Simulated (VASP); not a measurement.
# How strain moves the gap of LaZnSbO, part 6 of 6

How do the gap and the pressure of LaZnSbO answer to a change of volume or shape? All runs use LDA. Left out of this account: at least 1 further run (fields: a reference on another mesh). The start is a computed cell from the Materials Project.

VASP 6.6.1; LDA; plane waves and PAW (La, Zn, Sb, O).

Still holding for the runs below: The k-mesh is coarse for a metal. Spin-orbit coupling is off here; it can split and shift levels that hold much weight on La and Sb by tenths of an eV or more. The electron count would fill whole bands, but the bands touch or overlap. That can be a semimetal, a small gap that the functional closes or, with several bands partly filled, an ordinary metal.

So far, least gap on mesh and path (eV): step 5 (bands, sheared, principal strains -4.2, +1.5, +2.9 %) 0.108.

## Step 8: Bands, atoms displaced by up to 0.03 Å (continued)

From OUTCAR (step 8):

```text
   NELECT =      68.0000    total number of electrons

 E-fermi :   6.6329

 k-point     1 :       0.0000    0.0000    0.0000
  band No.  band energies     occupation
    ...
     31       4.6879      2.00000
     32       5.8095      2.00000
     33       6.4713      1.92414
     34       6.6000      1.31826
     35       6.6126      1.20008
     36       7.7875      0.00000
     37       8.1121      0.00000
     38       8.2435      0.00000
     39       8.2953      0.00000
     40       8.3323      0.00000
    ...

  Total       -6.4883557     -6.3870317     -5.9615633      0.0021240     -0.0331416      0.1043816
  in kB      -59.6449735    -58.7135409    -54.8023719      0.0195249     -0.3046582      0.9595405
  external PRESSURE =     -57.7202954 kB  Pullay stress =       0.0000000 kB

 POSITION                                       TOTAL-FORCE (eV/Angst)
 -----------------------------------------------------------------------------------
      4.24244      2.11249      8.52309        -0.013544      0.053396      0.308469
      2.11010      4.23708      1.16177         0.020939      0.065070     -0.464412
      0.01199      0.00647      4.81665        -0.021845      0.005318      0.151152
      2.11466      2.11594      4.84204         0.012377     -0.000140      0.083046
      2.12779      4.23621      6.58934         0.007473      0.010060     -0.422700
      4.23715      2.13467      3.11219        -0.007128     -0.016936      0.162872
      2.10931      2.12763      9.66421         0.045817     -0.019566      0.099910
      4.24494      0.01389      0.00440        -0.044089     -0.097203      0.081663
 -----------------------------------------------------------------------------------
    total drift:                               -0.000660      0.000271      0.000594

  FREE ENERGIE OF THE ION-ELECTRON SYSTEM (eV)
  ---------------------------------------------------
  free  energy   TOTEN  =       -50.0948860842 eV

  energy  without entropy=      -50.0895583381  energy(sigma->0) =      -50.09222221

[... 5 parts as in an earlier step ...]

[... 12 further parts left out ...]
```

Numbers from this step:

```yaml
irreducible_k_points: 74
symmetry_operations: 1
free_energy_toten: -50.0949 eV
energy_at_zero_smearing: -50.0922 eV
fermi_energy: 6.633 eV
pressure: -5.772 GPa
```

Electronic bands along the path, in eV, zero at the Fermi level; # counts the bands kept in this run:

| point | #19 | #20 | #21 | #22 | #23 | #24 | #25 | #26 |
| --- | --- | --- | --- | --- | --- | --- | --- | --- |
| Γ | -1.95 | -0.82 | -0.16 | -0.03 | -0.02 | 1.15 | 1.48 | 1.61 |
| 0.55 of the way | -1.95 | -1.49 | -1.37 | -0.14 | 0.95 | 1.38 | 1.67 | 1.81 |
| X | -2.09 | -2.07 | -0.73 | -0.65 | 1.36 | 1.39 | 1.51 | 1.56 |
| 0.55 of the way | -2.73 | -2.64 | -2.07 | -2.05 | 0.94 | 0.97 | 1.22 | 1.27 |
| M | -3.11 | -3.10 | -2.77 | -2.74 | 0.67 | 0.68 | 0.91 | 0.95 |
| 0.55 of the way | -3.05 | -1.79 | -1.52 | -1.46 | 1.31 | 1.54 | 1.57 | 1.79 |
| Γ | -1.95 | -0.82 | -0.16 | -0.03 | -0.02 | 1.15 | 1.48 | 1.61 |
| 0.45 of the way | -1.91 | -1.19 | -0.14 | -0.08 | -0.06 | 1.18 | 1.27 | 1.61 |
| Z | -1.87 | -1.72 | -0.17 | -0.15 | -0.04 | 1.08 | 1.25 | 1.61 |
| 0.45 of the way | -1.52 | -1.49 | -1.35 | -0.26 | 0.86 | 1.35 | 1.54 | 1.75 |
| R | -1.84 | -1.81 | -0.71 | -0.62 | 1.14 | 1.16 | 1.58 | 1.65 |
| 0.45 of the way | -2.45 | -2.37 | -2.12 | -2.09 | 1.16 | 1.17 | 1.49 | 1.54 |
| A | -3.12 | -3.12 | -2.68 | -2.65 | 0.77 | 0.77 | 1.27 | 1.34 |
| 0.55 of the way | -3.18 | -1.83 | -1.31 | -1.22 | 1.34 | 1.39 | 1.41 | 1.79 |
| Z | -1.87 | -1.72 | -0.17 | -0.15 | -0.04 | 1.08 | 1.25 | 1.61 |
| jump to X | -2.09 | -2.07 | -0.73 | -0.65 | 1.36 | 1.39 | 1.51 | 1.56 |
| 0.45 of the way | -1.99 | -1.96 | -0.72 | -0.64 | 1.27 | 1.30 | 1.54 | 1.59 |
| R | -1.84 | -1.81 | -0.71 | -0.62 | 1.14 | 1.16 | 1.58 | 1.65 |
| jump to M | -3.11 | -3.10 | -2.77 | -2.74 | 0.67 | 0.68 | 0.91 | 0.95 |
| 0.45 of the way | -3.11 | -3.11 | -2.73 | -2.70 | 0.71 | 0.71 | 1.04 | 1.09 |
| A | -3.12 | -3.12 | -2.68 | -2.65 | 0.77 | 0.77 | 1.27 | 1.34 |

Of the projections kept (La, Zn, Sb, O), the largest for each band there, as a share of the weight inside these atoms' spheres; weight between the spheres isn't counted:

| point | #19 | #20 | #21 | #22 | #23 | #24 | #25 | #26 |
| --- | --- | --- | --- | --- | --- | --- | --- | --- |
| Γ | Sb 0.56 | Sb 0.54 | Zn 0.79 | Sb 0.67 | Sb 0.67 | La 0.41 | La 0.90 | La 1.00 |
| X | Sb 0.56 | Sb 0.57 | Sb 0.62 | Sb 0.63 | La 0.68 | La 0.58 | La 0.85 | La 0.75 |
| M | Sb 0.56 | Sb 0.56 | Sb 0.50 | Sb 0.49 | La 0.48 | La 0.48 | La 0.57 | La 0.58 |
| Γ | Sb 0.56 | Sb 0.54 | Zn 0.79 | Sb 0.67 | Sb 0.67 | La 0.41 | La 0.90 | La 1.00 |
| Z | Sb 0.52 | Sb 0.64 | Sb 0.66 | Sb 0.70 | Zn 0.83 | La 0.90 | La 0.54 | La 1.00 |
| R | Sb 0.57 | Sb 0.57 | Sb 0.62 | Sb 0.63 | La 0.58 | La 0.56 | La 0.84 | La 0.83 |

Force by atom:

| atom | x (eV/Å) | y (eV/Å) | z (eV/Å) | size |
| --- | --- | --- | --- | --- |
| La1 | -0.014 | 0.053 | 0.308 | 0.313 |
| La2 | 0.021 | 0.065 | -0.464 | 0.469 |
| Zn3 | -0.022 | 0.005 | 0.151 | 0.153 |
| Zn4 | 0.012 | 0.000 | 0.083 | 0.084 |
| Sb5 | 0.007 | 0.010 | -0.423 | 0.423 |
| Sb6 | -0.007 | -0.017 | 0.163 | 0.164 |
| O7 | 0.046 | -0.020 | 0.100 | 0.112 |
| O8 | -0.044 | -0.097 | 0.082 | 0.134 |

There is no gap at this level; the bands overlap by 0.03 eV. Semilocal levels underestimate gaps, so a small one may be lost here. The pressure is -5.77 GPa, and the symmetry operations fall from 16 to 1.

## Step 9: Side by side

```
                                         cell   mesh  pressure (GPa)           gap (eV)  direct gap (eV)
                               cell as listed  7×7×3           -5.83               none                -
                            volume times 1.04  7×7×3           -8.34               none                -
                            volume times 1.08  7×7×3          -10.32               none                -
sheared, principal strains -4.2, +1.5, +2.9 %  7×7×3           -5.78              0.108            0.236
                            volume times 0.96  7×7×3           -2.66               none                -
                            volume times 0.92  7×7×3            1.33               none                -
              atoms displaced by up to 0.03 Å  7×7×3           -5.77  none or under 0.1                -
```

## Step 10: Outcome

| Property | Result |
| --- | --- |
| gap, cell as listed | none |
| gap, volume times 1.04 | none |
| gap, volume times 1.08 | none |
| gap, sheared, principal strains -4.2, +1.5, +2.9 % | 0.108 eV |
| gap, volume times 0.96 | none |
| gap, volume times 0.92 | none |
| gap, atoms displaced by up to 0.03 Å | none or under 0.1 |
| bulk modulus at the listed volume, shape and positions held | 71.4 GPa |

What this shows: The slope of pressure against ln V at the listed volume gives a bulk modulus of 71.4 GPa at fixed shape and positions, above that of a cell free to relax (not that of equilibrium, since the cell bears -5.8 GPa there). A cell with a path of its own may have its gap from unlike samples: sheared, principal strains -4.2, +1.5, +2.9 %. The atoms were not relaxed in the changed cells. Spin-orbit coupling is left out, and with elements this heavy it would split and shift bands near the edges, and it can change the kind of a small gap.

Measured cost of this study's runs, whether or not they are used above (VASP, SCF and bands, LDA, LaZnSbO, 8 atoms, k-mesh 7×7×3, cutoff 520 eV): 7 runs, 74 s to 1.8 min each, on 8 MPI ranks of Intel Xeon 6975P-C (Granite Rapids), shared host.

[Lines on the potential files, build, host, timing and source positions are cut from VASP's logs without a mark.]

[Logs are printed without paths, hosts, clocks, repeated set-up lines and the standing remarks that a program may print on its own settings, such as how far it seeks lower states.]

[Hosts, paths, dates, database ids (printed as entryN), source tags and the programs' standing remarks are cut or masked in the printed files.]

[A measured line is paired with the nearest computed mode of its activity, which favours agreement.]

[In band tables of VASP the shares of atoms and orbitals are scaled to a sum of 1 inside the atoms' spheres.]
